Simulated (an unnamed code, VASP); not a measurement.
**Si2Ni: VASP beside the unnamed code**

Aim: how closely do two programs agree when they are given the same cell, functional and k mesh? The cell is taken from a series of runs on this material, whose earlier steps may have relaxed, scaled, displaced or heated it; both programs get it as it stands.

Program: the unnamed code. Level of theory: plane waves, with VASP 6.6.1 beside it; PBEsol. Results are calculated unless marked as measured.

## (1) Starting point

Symmetry: I4/mmm, No. 139, tetragonal system. The conventional cell has a = 3.780 Å, b = 3.780 Å, c = 5.497 Å, α = 90.00°, β = 90.00°, γ = 90.00°. Nearest to Si lie 4 Ni at 2.34 Å. Nearest to Ni lie 8 Si at 2.34 Å. Farther neighbours are not listed.

## (2) VASP: zone-centre phonons, PBEsol

Second derivatives magnify differences that forces hide, and they need a tight electronic threshold.

Lines of VASP's logs that name or quote its potential files are left out.

Input file INCAR:

```
SYSTEM = Si2Ni
PREC = Accurate
ENCUT = 600
EDIFF = 1E-08
NELM = 120
ISMEAR = 1
SIGMA = 0.2
LREAL = .FALSE.
ALGO = Normal
GGA = PS
NBANDS = 15
LASPH = .TRUE.
LORBIT = 11
LWAVE = .FALSE.
LCHARG = .FALSE.
ISIF = 2
IBRION = 8
GGA_COMPAT = .FALSE.
KPAR = 2
```

Input file POSCAR:

```
Si2Ni
1.0
    0.0000000000      2.6727640866      2.7486895763
    2.6727640866      0.0000000000      2.7486895763
    2.6727640866      2.6727640866      0.0000000000
Si Ni
2 1
Direct
    0.2500000000      0.2500000000      0.2500000000
    0.7500000000      0.7500000000      0.7500000000
    0.0000000000      0.0000000000      0.0000000000
```

Input file KPOINTS:

```
Automatic mesh
0
Gamma
16 16 16
0 0 0
```

The projector-augmented-wave data sets are Si and Ni (PBE family, release 64).

On the command line:

```bash
$ mpirun -np 2 vasp_std
```

Numbers of over 12 decimals in the logs are rounded to 6 here.

The program printed:

```text
[banner, memory and clock lines left out]
running    2 mpi-ranks, on    1 nodes
 distrk:  each k-point on    1 cores,    2 groups
 distr:  one band on    1 cores,    1 groups

 POSCAR found type information on POSCAR SiNi
 POSCAR found :  2 types and       3 ions
|                                                                             |
|               ----> ADVICE to this user running VASP <----                  |
|                                                                             |
|     You enforced a specific xc type in the INCAR file but a different       |
|     [... a line on the potential file left out ...]
|     I HOPE YOU KNOW WHAT YOU ARE DOING!                                     |
|                                                                             |

 LDA part: xc-table for (Slater+PW92), standard interpolation
 POSCAR, INCAR and KPOINTS ok, starting setup
 FFT: planning ... GRIDC
 FFT: planning ... GRID_SOFT
 FFT: planning ... GRID
 WAVECAR not read
 entering main loop
       N       E                     dE             d eps       ncg     rms          rms(c)
DAV:   1     0.708685626627E+02    0.70869E+02   -0.85881E+03 10494   0.138E+03
DAV:   2    -0.171746213876E+02   -0.88043E+02   -0.81142E+02 11205   0.242E+02
DAV:   3    -0.211888476537E+02   -0.40142E+01   -0.39320E+01 13652   0.556E+01
DAV:   4    -0.212566910199E+02   -0.67843E-01   -0.67714E-01 12609   0.676E+00
DAV:   5    -0.212584363606E+02   -0.17453E-02   -0.17452E-02 13843   0.116E+00    0.172E+01
DAV:   6    -0.262697427209E+02   -0.50113E+01   -0.48150E+01 11346   0.167E+02    0.258E+01
DAV:   7    -0.191331261717E+02    0.71366E+01   -0.14399E+01 13195   0.103E+02    0.407E+00
DAV:   8    -0.190289261641E+02    0.10420E+00   -0.20324E+00 15213   0.230E+01    0.270E+00
DAV:   9    -0.189804798373E+02    0.48446E-01   -0.28516E-01 12977   0.987E+00    0.692E-01
DAV:  10    -0.189777382996E+02    0.27415E-02   -0.10597E-02 14872   0.212E+00    0.304E-01
DAV:  11    -0.189775580423E+02    0.18026E-03   -0.11014E-03 16329   0.353E-01    0.579E-02
DAV:  12    -0.189775771708E+02   -0.19129E-04   -0.41845E-05 12978   0.755E-02    0.258E-02
DAV:  13    -0.189775715490E+02    0.56219E-05   -0.17843E-05 13856   0.107E-01    0.593E-03
DAV:  14    -0.189775715112E+02    0.37789E-07   -0.15151E-06 12199   0.111E-02    0.310E-03
DAV:  15    -0.189775715142E+02   -0.29845E-08   -0.23107E-07 14661   0.111E-02    0.440E-04
DAV:  16    -0.189775715603E+02   -0.46164E-07   -0.33558E-08 10757   0.130E-03    0.238E-04
DAV:  17    -0.189775715644E+02   -0.41020E-08   -0.29108E-10  6992   0.199E-04
   1 F= -.18977572E+02 E0= -.18977555E+02  d E =-.501690E-04
 Linear response reoptimize wavefunctions to high precision
DAV:   1    -0.189775715670E+02   -0.25061E-08   -0.10450E-10  7314   0.186E-04
DAV:   2    -0.189775715670E+02   -0.17053E-10   -0.63407E-11  6299   0.836E-05
 Linear response DOF=           4
 Linear response progress:
  Degree of freedom:   1/  4
       N       E                     dE             d eps       ncg     rms          rms(c)
RMM:   1    -0.201079704614E-01   -0.20108E-01    0.31695E-02 83308   0.121E+00
RMM:   2    -0.176358025034E-01    0.24722E-02   -0.13128E-03 48831   0.527E-01    0.933E-02
RMM:   3    -0.177819023199E-01   -0.14610E-03   -0.42835E-04 55453   0.148E-01    0.508E-02
RMM:   4    -0.179304792301E-01   -0.14858E-03   -0.58304E-05 52679   0.566E-02    0.817E-03
RMM:   5    -0.179198425534E-01    0.10637E-04   -0.37853E-06 57484   0.148E-02    0.471E-03
RMM:   6    -0.179079007332E-01    0.11942E-04   -0.61538E-07 58208   0.525E-03    0.856E-04
RMM:   7    -0.179101735541E-01   -0.22728E-05   -0.89858E-08 53268   0.238E-03    0.746E-04
RMM:   8    -0.179119021186E-01   -0.17286E-05    0.36899E-08 53374   0.122E-03    0.351E-04
RMM:   9    -0.179108023743E-01    0.10997E-05    0.20546E-11 58190   0.406E-04    0.527E-05
RMM:  10    -0.179107367848E-01    0.65590E-07   -0.14870E-09 60137   0.109E-04    0.145E-05
RMM:  11    -0.179106873151E-01    0.49470E-07   -0.69999E-10 59862   0.354E-05    0.662E-06
RMM:  12    -0.179106905922E-01   -0.32771E-08   -0.33896E-10 60517   0.137E-05    0.190E-06
 first order change of Fermi-energy  -0.21405E-04
 force on displaced ion       1 direction 1 :  -8.389   0.000  -0.000
 Linear response progress:
  Degree of freedom:   2/  4
       N       E                     dE             d eps       ncg     rms          rms(c)
RMM:   1    -0.201395032788E-01   -0.20140E-01    0.26882E-02 46054   0.121E+00
RMM:   2    -0.175246683577E-01    0.26148E-02   -0.11700E-03 27901   0.527E-01    0.890E-02
RMM:   3    -0.176827162106E-01   -0.15805E-03   -0.43115E-04 31262   0.148E-01    0.492E-02
RMM:   4    -0.178256625627E-01   -0.14295E-03   -0.57042E-05 29468   0.570E-02    0.774E-03
RMM:   5    -0.178149272495E-01    0.10735E-04   -0.37395E-06 32329   0.152E-02    0.476E-03
RMM:   6    -0.178009259224E-01    0.14001E-04   -0.10176E-06 29351   0.872E-03    0.316E-03
RMM:   7    -0.178007329792E-01    0.19294E-06    0.10034E-08 27504   0.591E-03    0.509E-04
RMM:   8    -0.178037919959E-01   -0.30590E-05   -0.15367E-08 32715   0.142E-03    0.369E-04
RMM:   9    -0.178033058007E-01    0.48620E-06   -0.11491E-08 32913   0.454E-04    0.873E-05
RMM:  10    -0.178029984025E-01    0.30740E-06    0.49113E-09 33440   0.194E-04    0.358E-05
RMM:  11    -0.178029888033E-01    0.95992E-08   -0.14533E-09 32001   0.729E-05    0.754E-06
 first order change of Fermi-energy  -0.10169E-03
 force on displaced ion       1 direction 3 :   0.000   0.000  -7.480
 Linear response progress:
  Degree of freedom:   3/  4
       N       E                     dE             d eps       ncg     rms          rms(c)
RMM:   1    -0.191813409999E+00   -0.19181E+00   -0.11058E-01 29235   0.254E+00
RMM:   2    -0.187946371720E+00    0.38670E-02   -0.23952E-03 26461   0.613E-01    0.203E-01
RMM:   3    -0.187777351586E+00    0.16902E-03   -0.32728E-04 29407   0.137E-01    0.120E-01
RMM:   4    -0.188389507251E+00   -0.61216E-03   -0.37306E-04 30936   0.135E-01    0.753E-03
RMM:   5    -0.188346568169E+00    0.42939E-04   -0.63462E-06 32020   0.250E-02    0.434E-03
RMM:   6    -0.188331169548E+00    0.15399E-04   -0.56991E-07 32255   0.600E-03    0.142E-03
RMM:   7    -0.188325798560E+00    0.53710E-05   -0.74985E-08 28890   0.284E-03    0.715E-04
RMM:   8    -0.188320102512E+00    0.56960E-05   -0.95615E-09 32587   0.111E-03    0.221E-04
RMM:   9    -0.188318083999E+00    0.20185E-05   -0.68657E-10 31922   0.277E-04    0.429E-05
RMM:  10    -0.188317691753E+00    0.39225E-06   -0.45976E-10 31918   0.115E-04    0.186E-05
RMM:  11    -0.188317693680E+00   -0.19266E-08    0.27670E-10 33857   0.426E-05    0.378E-06
 first order change of Fermi-energy   0.38611E-04
 force on displaced ion       3 direction 1 :  -9.978   0.000   0.000
 Linear response progress:
  Degree of freedom:   4/  4
       N       E                     dE             d eps       ncg     rms          rms(c)
RMM:   1    -0.192377303046E+00   -0.19238E+00   -0.11238E-01 16474   0.255E+00
RMM:   2    -0.188126267063E+00    0.42510E-02   -0.24600E-03 14867   0.619E-01    0.204E-01
RMM:   3    -0.187947186509E+00    0.17908E-03   -0.33211E-04 16561   0.137E-01    0.120E-01
RMM:   4    -0.188537448073E+00   -0.59026E-03   -0.37563E-04 17413   0.135E-01    0.776E-03
RMM:   5    -0.188497827228E+00    0.39621E-04   -0.67035E-06 17878   0.256E-02    0.504E-03
RMM:   6    -0.188492286228E+00    0.55410E-05   -0.67276E-07 15915   0.945E-03    0.378E-03
RMM:   7    -0.188480332307E+00    0.11954E-04   -0.30431E-07 17677   0.563E-03    0.664E-04
RMM:   8    -0.188474616137E+00    0.57162E-05   -0.17651E-08 18557   0.115E-03    0.266E-04
RMM:   9    -0.188472075119E+00    0.25410E-05   -0.14554E-09 17671   0.312E-04    0.434E-05
RMM:  10    -0.188471741176E+00    0.33394E-06   -0.28699E-10 18444   0.103E-04    0.171E-05
RMM:  11    -0.188471686718E+00    0.54458E-07   -0.70067E-10 18791   0.398E-05    0.521E-06
RMM:  12    -0.188471619860E+00    0.66858E-07   -0.69226E-10 19023   0.137E-05    0.155E-06
RMM:  13    -0.188471633433E+00   -0.13573E-07   -0.20309E-10 18601   0.640E-06    0.417E-07
RMM:  14    -0.188471637263E+00   -0.38299E-08   -0.32597E-10 13871   0.384E-06    0.108E-07
 first order change of Fermi-energy  -0.42277E-03
 force on displaced ion       3 direction 3 :   0.000   0.000 -10.245
 Linear response finished
```

Hardware: 2 MPI ranks of AMD EPYC 9R45 (Zen 5), shared host.

Parts of OUTCAR (step 2):

```text
ion  position               nearest neighbor table
   1  0.250  0.250  0.250-   3 2.34   3 2.34   3 2.34   3 2.34   2 2.67   2 2.67   2 2.67   2 2.67
                             2 2.75   2 2.75
   2  0.750  0.750  0.750-   3 2.34   3 2.34   3 2.34   3 2.34   1 2.67   1 2.67   1 2.67   1 2.67
                             1 2.75   1 2.75
   3  0.000  0.000  0.000-   2 2.34   2 2.34   1 2.34   1 2.34   2 2.34   1 2.34   2 2.34   1 2.34

  LATTYP: Found a body centered tetragonal cell.
 ALAT       =     3.7798592203
 C/A-ratio  =     1.4543872753

 Subroutine GETGRP returns: Found 16 space group operations
 (whereof 16 operations were pure point group operations)

The static configuration has the point symmetry D_4h.

 Found    349 irreducible k-points:

   k-points           NKPTS =    349   k-points in BZ     NKDIM =    349   number of bands    NBANDS=     15

   dimension x,y,z NGX =    32 NGY =   32 NGZ =   30
   dimension x,y,z NGXF=    64 NGYF=   64 NGZF=   60

   ENCUT  =  600.0 eV  44.10 Ry    6.64 a.u.   7.66  7.66  7.55*2*pi/ulx,y,z

   NELECT =      18.0000    total number of electrons

 k-points in reciprocal lattice and weights: Automatic mesh
   0.00000000  0.00000000  0.00000000       0.000
   0.06250000 -0.00000000  0.00000000       0.002
   0.12500000 -0.00000000  0.00000000       0.002
   0.18750000 -0.00000000  0.00000000       0.002
   0.25000000 -0.00000000  0.00000000       0.002
   0.31250000 -0.00000000  0.00000000       0.002
   0.37500000 -0.00000000  0.00000000       0.002
   0.43750000 -0.00000000  0.00000000       0.002
   0.50000000 -0.00000000  0.00000000       0.001
[...]
-0.31250000  0.18750000  0.50000000       0.001
  -0.25000000  0.25000000  0.50000000       0.000

 average (electrostatic) potential at core
       1 -79.5626       2 -79.5626       3 -82.0694

  Total        0.0284510      0.0284510     -0.3423619      0.0000000      0.0000000      0.0000000
  in kB        1.1607307      1.1607307    -13.9675125      0.0000000      0.0000000      0.0000000
  external PRESSURE =      -3.8820170 kB  Pullay stress =       0.0000000 kB

  energy-cutoff  :      600.00
  volume of cell :       39.27
      direct lattice vectors                 reciprocal lattice vectors
     0.000000000  2.672764087  2.748689576    -0.187072253  0.187072253  0.181904863
     2.672764087  0.000000000  2.748689576     0.187072253 -0.187072253  0.181904863
     2.672764087  2.672764087  0.000000000     0.187072253  0.187072253 -0.181904863

 POSITION                                       TOTAL-FORCE (eV/Angst)
 -----------------------------------------------------------------------------------
      1.33638      1.33638      1.37434        -0.000000     -0.000000     -0.000000
      4.00915      4.00915      4.12303         0.000000      0.000000     -0.000000
      0.00000      0.00000      0.00000         0.000000     -0.000000      0.000000
 -----------------------------------------------------------------------------------
    total drift:                                0.000000     -0.000000      0.000000

 Eigenvectors and eigenvalues of the dynamical matrix
 ----------------------------------------------------

   1 f  =   10.126199 THz    63.624785 2PiTHz  337.773641 cm-1    41.878575 meV
             X         Y         Z           dx          dy          dz
      1.336382  1.336382  1.374345    -0.171235   -0.686060   -0.000000
      4.009146  4.009146  4.123034     0.171235    0.686060    0.000000
      0.000000  0.000000  0.000000     0.000000    0.000000    0.000000

   2 f  =   10.126199 THz    63.624785 2PiTHz  337.773641 cm-1    41.878575 meV
             X         Y         Z           dx          dy          dz
      1.336382  1.336382  1.374345    -0.686060    0.171235   -0.000000
      4.009146  4.009146  4.123034     0.686060   -0.171235    0.000000
      0.000000  0.000000  0.000000     0.000000    0.000000    0.000000

   3 f  =    9.342219 THz    58.698894 2PiTHz  311.622888 cm-1    38.636297 meV
             X         Y         Z           dx          dy          dz
      1.336382  1.336382  1.374345    -0.000000    0.000000   -0.505568
      4.009146  4.009146  4.123034    -0.000000    0.000000   -0.505568
      0.000000  0.000000  0.000000    -0.000000   -0.000000    0.699143

   4 f  =    9.249872 THz    58.118657 2PiTHz  308.542505 cm-1    38.254378 meV
             X         Y         Z           dx          dy          dz
      1.336382  1.336382  1.374345    -0.000000    0.000000    0.707107
      4.009146  4.009146  4.123034    -0.000000    0.000000   -0.707107
      0.000000  0.000000  0.000000     0.000000   -0.000000   -0.000000

   5 f  =    9.220173 THz    57.932058 2PiTHz  307.551879 cm-1    38.131556 meV
             X         Y         Z           dx          dy          dz
      1.336382  1.336382  1.374345    -0.060913    0.501914   -0.000000
      4.009146  4.009146  4.123034    -0.060913    0.501914    0.000000
      0.000000  0.000000  0.000000     0.084226   -0.694011   -0.000000

   6 f  =    9.220173 THz    57.932058 2PiTHz  307.551879 cm-1    38.131556 meV
             X         Y         Z           dx          dy          dz
      1.336382  1.336382  1.374345     0.501914    0.060913    0.000000
      4.009146  4.009146  4.123034     0.501914    0.060913   -0.000000
      0.000000  0.000000  0.000000    -0.694011   -0.084226   -0.000000

   7 f/i=    0.002139 THz     0.013441 2PiTHz    0.071355 cm-1     0.008847 meV
             X         Y         Z           dx          dy          dz
      1.336382  1.336382  1.374345    -0.000000    0.000000    0.494369
      4.009146  4.009146  4.123034    -0.000000    0.000000    0.494369
      0.000000  0.000000  0.000000    -0.000000    0.000000    0.714982

   8 f/i=    0.002633 THz     0.016546 2PiTHz    0.087839 cm-1     0.010891 meV
             X         Y         Z           dx          dy          dz
      1.336382  1.336382  1.374345    -0.462203    0.175330   -0.000000
      4.009146  4.009146  4.123034    -0.462203    0.175330   -0.000000
      0.000000  0.000000  0.000000    -0.668538    0.253599   -0.000000

   9 f/i=    0.002633 THz     0.016546 2PiTHz    0.087839 cm-1     0.010891 meV
             X         Y         Z           dx          dy          dz
      1.336382  1.336382  1.374345    -0.175330   -0.462203    0.000000
      4.009146  4.009146  4.123034    -0.175330   -0.462203    0.000000
      0.000000  0.000000  0.000000    -0.253599   -0.668538    0.000000

 ELASTIC MODULI CONTR FROM IONIC RELAXATION (kBar)
 Direction    XX          YY          ZZ          XY          YZ          ZX
 --------------------------------------------------------------------------------
 XX           0.0000      0.0000      0.0000      0.0000      0.0000      0.0000
 YY           0.0000      0.0000      0.0000      0.0000      0.0000      0.0000
 ZZ           0.0000      0.0000      0.0000      0.0000      0.0000      0.0000
 XY           0.0000      0.0000      0.0000   -391.1663     -0.0000     -0.0000
 YZ           0.0000      0.0000      0.0000     -0.0000   -372.3097     -0.0000
 ZX           0.0000      0.0000      0.0000     -0.0000     -0.0000   -361.9785
 --------------------------------------------------------------------------------
```

This run has no spin polarisation, so a moment on Ni, if there is one, isn't seen. Energies printed during the response cycles are not total energies of the cell. The PAW data sets were made with PBE, which is usual practice but a small mismatch for other functionals.

(Continued in part 2 of 2.)

[Lines on the potential files, build, host, timing and source positions are cut from VASP's logs without a mark.]

[Logs are printed without paths, hosts, clocks, repeated set-up lines and the standing remarks that a program may print on its own settings, such as how far it seeks lower states.]

[Hosts, paths, dates, database ids (printed as entryN), source tags and the programs' standing remarks are cut or masked in the printed files.]

[VASP runs that did not converge can be left out without a line of their own.]
